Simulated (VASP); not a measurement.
# Li2S (Fm-3m) in VASP: single point with HSE06

Aim: the single point of Li2S with HSE06.

All numbers are computed with VASP 6.6.1; they aren't measurements. Logs are shortened: lines on timing, memory, paths and dates and some standing lists are left out, and cuts for length are marked.

## Step 1: The cell of the first run

The structure is cubic, space group Fm-3m (No. 225). The conventional cell has a = 5.655 Å, b = 5.655 Å, c = 5.655 Å, α = 90.00°, β = 90.00°, γ = 90.00°. Li (site symmetry -43m) has 4 S at 2.45 Å and 6 Li at 2.83 Å within 3.2 Å. S (site symmetry m-3m) has 8 Li at 2.45 Å within 3.2 Å.

## Step 2: Single point, HSE06

The input, POSCAR:

```
Li2S
1.0
    0.0000000000      2.8276120471      2.8276120471
    2.8276120471      0.0000000000      2.8276120471
    2.8276120471      2.8276120471      0.0000000000
Li S
2 1
Direct
    0.7500000000      0.7500000000      0.7500000000
    0.2500000000      0.2500000000      0.2500000000
    0.0000000000      0.0000000000      0.0000000000
```

The input, INCAR.step1:

```
SYSTEM = Li2S
PREC = Accurate
ENCUT = 520
EDIFF = 1E-5
ISMEAR = -1
SIGMA = 0.01
LREAL = .FALSE.
LASPH = .TRUE.
NELM = 80
ALGO = Normal
ISIF = 2
LWAVE = .TRUE.
GGA = PE
NBANDS = 13
LUSENCCL = .FALSE.
```

The input, INCAR.step2:

```
SYSTEM = Li2S
PREC = Accurate
ENCUT = 520
EDIFF = 1E-6
ISMEAR = -1
SIGMA = 0.01
LREAL = .FALSE.
LASPH = .TRUE.
NELM = 80
ALGO = Normal
ISIF = 2
LWAVE = .FALSE.
LCHARG = .TRUE.
GGA = PE
LHFCALC = .TRUE.
HFSCREEN = 0.2079
PRECFOCK = Normal
LELF = .TRUE.
LVHAR = .TRUE.
ISTART = 1
NBANDS = 13
LUSENCCL = .FALSE.
```

The input, KPOINTS:

```
regular mesh
0
G
  6 6 6
  0 0 0
```

Potentials or basis: VASP PAW PBE potentials, release 64 (Li_sv, S).

Launch:

```sh
> cat potpaw_PBE.64/Li_sv/POTCAR potpaw_PBE.64/S/POTCAR > POTCAR
> cp INCAR.step1 INCAR
> mpirun -np 1 vasp_std > vasp.out
> cp INCAR.step2 INCAR
> mpirun -np 1 vasp_std > vasp.out
```

OUTCAR:

```text
SYSTEM = Li2S
   PREC = Accurate
   ENCUT = 520
   EDIFF = 1E-6
   ISMEAR = -1
   LREAL = .FALSE.
   LASPH = .TRUE.
   NELM = 80
   ISIF = 2
   GGA = PE
   LHFCALC = .TRUE.
   HFSCREEN = 0.2079
   PRECFOCK = Normal
   ISTART = 1

 ion  position               nearest neighbor table
   1  0.750  0.750  0.750-   3 2.45   3 2.45   3 2.45   3 2.45
   2  0.250  0.250  0.250-   3 2.45   3 2.45   3 2.45   3 2.45
   3  0.000  0.000  0.000-   1 2.45   1 2.45   1 2.45   1 2.45   2 2.45   2 2.45   2 2.45   2 2.45

  LATTYP: Found a face centered cubic cell.
 ALAT       =     5.6552240942

  Lattice vectors:

 A1 = (   0.0000000000,   2.8276120471,   2.8276120471)
 A2 = (   2.8276120471,   0.0000000000,   2.8276120471)
 A3 = (   2.8276120471,   2.8276120471,   0.0000000000)

Analysis of symmetry for initial positions (statically):
=====================================================================
 Subroutine PRICEL returns:
 Original cell was already a primitive cell.

 Routine SETGRP: Setting up the symmetry group for a
 face centered cubic supercell.

 Subroutine GETGRP returns: Found 48 space group operations
 (whereof 48 operations were pure point group operations)
 out of a pool of 48 trial point group operations.

The static configuration has the point symmetry O_h .

Analysis of symmetry for dynamics (positions and initial velocities):
=====================================================================
 Subroutine PRICEL returns:
 Original cell was already a primitive cell.

 Routine SETGRP: Setting up the symmetry group for a
 face centered cubic supercell.

 Subroutine GETGRP returns: Found 48 space group operations
 (whereof 48 operations were pure point group operations)
 out of a pool of 48 trial point group operations.

The dynamic configuration has the point symmetry O_h .

 Subroutine INISYM returns: Found 48 space group operations
 (whereof 48 operations are pure point group operations),
 and found     1 'primitive' translations

----------------------------------------------------------------------------------------

                                     Primitive cell

  volume of cell :      45.2157

  direct lattice vectors                    reciprocal lattice vectors
     0.000000000  2.827612047  2.827612047    -0.176827652  0.176827652  0.176827652
     2.827612047  0.000000000  2.827612047     0.176827652 -0.176827652  0.176827652
     2.827612047  2.827612047  0.000000000     0.176827652  0.176827652 -0.176827652

  length of vectors
     3.998847306  3.998847306  3.998847306     0.306274478  0.306274478  0.306274478

  position of ions in fractional coordinates (direct lattice)
     0.750000000  0.750000000  0.750000000
     0.250000000  0.250000000  0.250000000
     0.000000000  0.000000000  0.000000000

  ion indices of the primitive-cell ions
   primitive index   ion index
                 1           1
                 2           2
                 3           3

----------------------------------------------------------------------------------------

 KPOINTS: regular mesh

Automatic generation of k-mesh.
 Grid dimensions read from file:
 generate k-points for:    6    6    6

 Generating k-lattice:

  Cartesian coordinates                     Fractional coordinates (reciprocal lattice)
    -0.029471275  0.029471275  0.029471275     0.166666667  0.000000000  0.000000000
     0.029471275 -0.029471275  0.029471275     0.000000000  0.166666667  0.000000000
     0.029471275  0.029471275 -0.029471275     0.000000000  0.000000000  0.166666667

  Length of vectors
     0.051045746  0.051045746  0.051045746

  Shift w.r.t. Gamma in fractional coordinates (k-lattice)
     0.000000000  0.000000000  0.000000000

 Subroutine IBZKPT returns following result:
 ===========================================

 Found     16 irreducible k-points:

 Following reciprocal coordinates:
            Coordinates               Weight
  0.000000  0.000000  0.000000      1.000000
  0.166667  0.000000  0.000000      8.000000
  0.333333  0.000000  0.000000      8.000000
  0.500000  0.000000  0.000000      4.000000
  0.166667  0.166667  0.000000      6.000000
  0.333333  0.166667  0.000000     24.000000
[... 8 lines left out ...]
 -0.333333  0.333333  0.166667     24.000000
 -0.333333  0.500000  0.166667     12.000000
   k-points           NKPTS =     16   k-points in BZ     NKDIM =    216   number of bands    NBANDS=     13
   number of dos      NEDOS =    301   number of ions     NIONS =      3
   total plane-waves  NPLWV =  27000
   dimension x,y,z NGX =    30 NGY =   30 NGZ =   30
   dimension x,y,z NGXF=    60 NGYF=   60 NGZF=   60
   ions per type =               2   1
   NGX,Y,Z   is equivalent  to a cutoff of  12.47, 12.47, 12.47 a.u.
   NGXF,Y,Z  is equivalent  to a cutoff of  24.94, 24.94, 24.94 a.u.
 SYSTEM =  Li2S
   PREC   = accura    normal or accurate (medium, high low for compatibility)
   ISTART =      1    job   : 0-new  1-cont  2-samecut
   ICHARG =      0    charge: 1-file 2-atom 10-const
   ISPIN  =      1    spin polarized calculation?
   LNONCOLLINEAR =      F non collinear calculations
   LSORBIT =      F    spin-orbit coupling
   LASPH  =      T    aspherical Exc in radial PAW
   ENCUT  =  520.0 eV  38.22 Ry    6.18 a.u.   7.44  7.44  7.44*2*pi/ulx,y,z
   NELM   =     80;   NELMIN=  2; NELMDL=  0     # of ELM steps
   EDIFF  = 0.1E-05   stopping-criterion for ELM
   LREAL  =      F    real-space projection
   EDIFFG = 0.1E-04   stopping-criterion for IOM
   NSW    =      0    number of steps for IOM
   IBRION =     -1    ionic relax: 0-MD 1-quasi-New 2-CG
   NFREE  =      0    steps in history (QN), initial steepest desc. (CG)
   ISIF   =      2    stress and relaxation
   ISYM   =      3    0-nonsym 1-usesym 2-fastsym
   POTIM  = 0.5000    time-step for ionic-motion
   TEBEG  =    0.0;   TEEND  =   0.0 temperature during run
   PSTRESS=    0.0 pullay stress
   NELECT =      12.0000    total number of electrons
   NUPDOWN=      -1.0000    fix difference up-down
   EMIN   =  10.00;   EMAX   =-10.00  energy-range for DOS
   EFERMI =   0.00;   METHOD = LEGACY
   ISMEAR =    -1;   SIGMA  =   0.01  broadening in eV -4-tet -1-fermi 0-gaus
   EFERMI_NEDOS =   21; number of points for ismear=-14 and -15
   IALGO  =     38    algorithm
   IMIX   =      1    mixing-type and parameters
     AMIX     =   0.40;   BMIX     =  1.00
     AMIX_MAG =   1.60;   BMIX_MAG =  1.00
  volume/ion in A,a.u.               =      15.07       101.71
  Fermi-wavevector in a.u.,A,eV,Ry     =   1.052056  1.988097 15.059218  1.106821
  Thomas-Fermi vector in A             =   2.187123
   LORBIT       =      0    0 simple, 1 ext, 2 COOP (PROOUT), +10 PAW based schemes
   GGA     = PE    functional components
   LHFCALC =     T    Hartree Fock is set to
   PRECFOCK=normal    Normal, Fast or Accurate (Low or Medium for compatibility)
   ENCUT4O =  -1.0   cutoff for four orbital integrals eV
   NKREDX  =     1    reduce k-point grid by
   NKREDY  =     1    reduce k-point grid by
   NKREDZ  =     1    reduce k-point grid by
   AEXX    =    0.2500 exact exchange contribution
   HFSCREEN=    0.2079 screening length (either q_TF or 0.3 A-1)
   HFSCREENC=   0.2079 screening length for correlation (either q_TF or 0.3 A-1)
   ENCUTFOCK=  -1.0 apply spherical cutoff to Coloumb kernel
   IVDW    =     0    specifies the selected vdW correction
   LEPSILON=     F    determine dielectric tensor
   LRPA    =     F    only Hartree local field effects (RPA)
 non-spin polarized calculation
  energy-cutoff  :      520.00
  volume of cell :       45.22
 maximum number of plane-waves:      1243
 NGX is ok and might be reduce to    30
  NGX = 24; NGY = 24; NGZ = 24

 number of electron      12.0000003 magnetization

 Free energy of the ion-electron system (eV)
  ---------------------------------------------------
  ext. energy  EPLUGINS =         0.00000000
  ---------------------------------------------------
  free energy    TOTEN  =       -13.51563721 eV

  energy without entropy =      -13.51563721  energy(sigma->0) =      -13.51563721

 E-fermi :   1.2312     XC(G=0):  -7.1764

 val. band max:        0.8879344527   @ k =   0.0000   0.0000   0.0000
 cond. band min:       5.2053605122   @ k =   0.5000   0.5000   0.0000
 fundamental gap:      4.3174260595
 Fermi energy:         1.2311715808

 k-point     1 :       0.0000    0.0000    0.0000
  band No.  band energies     occupation
      1     -46.2248      2.00000
      2     -46.1768      2.00000
      3     -11.3566      2.00000
      4       0.8879      2.00000
      5       0.8879      2.00000
      6       0.8879      2.00000
      7       6.3395      0.00000
      8       8.2888      0.00000
      9       8.2888      0.00000
     10       8.2888      0.00000
     11      13.4656      0.00000
     12      13.4656      0.00000
     13      14.7420      0.00000

 k-point     2 :       0.1667    0.0000    0.0000
  band No.  band energies     occupation
      1     -46.2213      2.00000
      2     -46.1796      2.00000
      3     -11.2407      2.00000
      4      -0.1526      2.00000
      5       0.7264      2.00000
      6       0.7264      2.00000
      7       7.0289      0.00000
      8       8.6893      0.00000
      9       8.6893      0.00000
     10       8.9573      0.00000
     11      12.1581      0.00000
     12      12.1581      0.00000
     13      15.0221      0.00000

 k-point     3 :       0.3333    0.0000    0.0000
  band No.  band energies     occupation
      1     -46.2118      2.00000
      2     -46.1877      2.00000
      3     -10.9842      2.00000
      4      -1.6904      2.00000
      5       0.4456      2.00000
      6       0.4456      2.00000
      7       7.8784      0.00000
      8       8.8214      0.00000
      9       8.8214      0.00000
     10      10.1721      0.00000
     11      12.7177      0.00000
     12      12.7177      0.00000
     13      15.8454      0.00000

 k-point     4 :       0.5000    0.0000    0.0000
  band No.  band energies     occupation
      1     -46.1996      2.00000
      2     -46.1991      2.00000
      3     -10.8407      2.00000
      4      -2.3357      2.00000
      5       0.3216      2.00000
      6       0.3216      2.00000
      7       8.2665      0.00000
      8       8.6161      0.00000
      9       8.6161      0.00000
     10      10.6356      0.00000
     11      15.3104      0.00000
     12      15.3104      0.00000
     13      15.4968      0.00000

 k-point     5 :       0.1667    0.1667    0.0000
  band No.  band energies     occupation
      1     -46.2204      2.00000
      2     -46.1803      2.00000
      3     -11.2030      2.00000
      4       0.0504      2.00000
      5       0.4015      2.00000
      6       0.4015      2.00000
      7       7.0805      0.00000
      8       8.5068      0.00000
      9       9.2182      0.00000
     10       9.2182      0.00000
     11      10.9981      0.00000
     12      13.9432      0.00000
     13      15.7367      0.00000
[... 129 lines left out ...]
 k-point    14 :       0.5000    0.3333    0.1667
  band No.  band energies     occupation
      1     -46.2074      2.00000
      2     -46.1912      2.00000
      3     -10.8150      2.00000
      4      -1.5378      2.00000
      5      -0.6581      2.00000
      6      -0.1167      2.00000
      7       7.3010      0.00000
      8       9.3168      0.00000
      9       9.8758      0.00000
     10      11.6228      0.00000
     11      12.1980      0.00000
     12      14.8745      0.00000
     13      16.6003      0.00000

 k-point    15 :      -0.3333    0.3333    0.1667
  band No.  band energies     occupation
      1     -46.1991      2.00000
      2     -46.1990      2.00000
      3     -10.7189      2.00000
      4      -1.7446      2.00000
      5      -0.8471      2.00000
      6      -0.4134      2.00000
      7       7.6042      0.00000
      8       9.0710      0.00000
      9      11.2706      0.00000
     10      11.8135      0.00000
     11      12.0826      0.00000
     12      14.2256      0.00000
     13      15.8723      0.00000

 k-point    16 :      -0.3333    0.5000    0.1667
  band No.  band energies     occupation
      1     -46.2031      2.00000
      2     -46.1948      2.00000
      3     -10.6797      2.00000
      4      -1.3693      2.00000
      5      -0.9637      2.00000
      6      -0.9405      2.00000
      7       6.5769      0.00000
      8      10.1211      0.00000
      9      10.6152      0.00000
     10      12.4411      0.00000
     11      14.0013      0.00000
     12      14.9845      0.00000
     13      15.1096      0.00000

------------------------ aborting loop because EDIFF is reached ----------------------------------------

  FORCE on cell =-STRESS in cart. coord.  units (eV):
  Direction    XX          YY          ZZ          XY          YZ          ZX
  --------------------------------------------------------------------------------------
  -------------------------------------------------------------------------------------
  Total        0.0964184      0.0964184      0.0964184     -0.0000000      0.0000000      0.0000000
  in kB        3.4164979      3.4164979      3.4164979     -0.0000000      0.0000000      0.0000000
  external PRESSURE =       3.4164979 kB  Pullay stress =       0.0000000 kB

 VOLUME and BASIS-vectors are now :
 -----------------------------------------------------------------------------
  energy-cutoff  :      520.00
  volume of cell :       45.22
      direct lattice vectors                 reciprocal lattice vectors
     0.000000000  2.827612047  2.827612047    -0.176827652  0.176827652  0.176827652
     2.827612047  0.000000000  2.827612047     0.176827652 -0.176827652  0.176827652
     2.827612047  2.827612047  0.000000000     0.176827652  0.176827652 -0.176827652

 POSITION                                       TOTAL-FORCE (eV/Angst)
 -----------------------------------------------------------------------------------
      4.24142      4.24142      4.24142        -0.000000      0.000000      0.000000
      1.41381      1.41381      1.41381         0.000000     -0.000000     -0.000000
      0.00000      0.00000      0.00000         0.000000     -0.000000      0.000000
 -----------------------------------------------------------------------------------
    total drift:                                0.000002     -0.000002     -0.000018

  FREE ENERGIE OF THE ION-ELECTRON SYSTEM (eV)
  ---------------------------------------------------
  free  energy   TOTEN  =       -13.5156372110 eV

  energy  without entropy=      -13.5156372110  energy(sigma->0) =      -13.51563721
```

Wall time 32 min (1 × NVIDIA H100 80GB with 1 thread of AMD EPYC 7R13 (Zen 3), shared host); peak memory 1.2 GiB.

Results:

| Item | Value |
| --- | --- |
| Free energy | -13.5156 eV |
| Band gap on the k mesh | 4.32 eV (least direct gap 5.45 eV) |

Levels at points of the mesh, in eV from the valence-band top:
| k point | band 4 | band 5 | band 6 | band 7 | band 8 | band 9 |
| --- | --- | --- | --- | --- | --- | --- |
| (0.00, 0.00, 0.00) | 0.00 | 0.00 | 0.00 | 5.45 | 7.40 | 7.40 |
| (0.50, 0.00, 0.00) | -3.22 | -0.57 | -0.57 | 7.38 | 7.73 | 7.73 |
| (0.50, 0.50, 0.00) | -2.45 | -1.58 | -1.58 | 4.32 | 8.31 | 12.70 |

Caveat: the cutoff is under 1.25 times the usual one of these potentials, so pressure, stress and relaxed cells hold a basis-set (Pulay) error; the PAW data sets were made with another functional, which shifts forces and pressure a little.
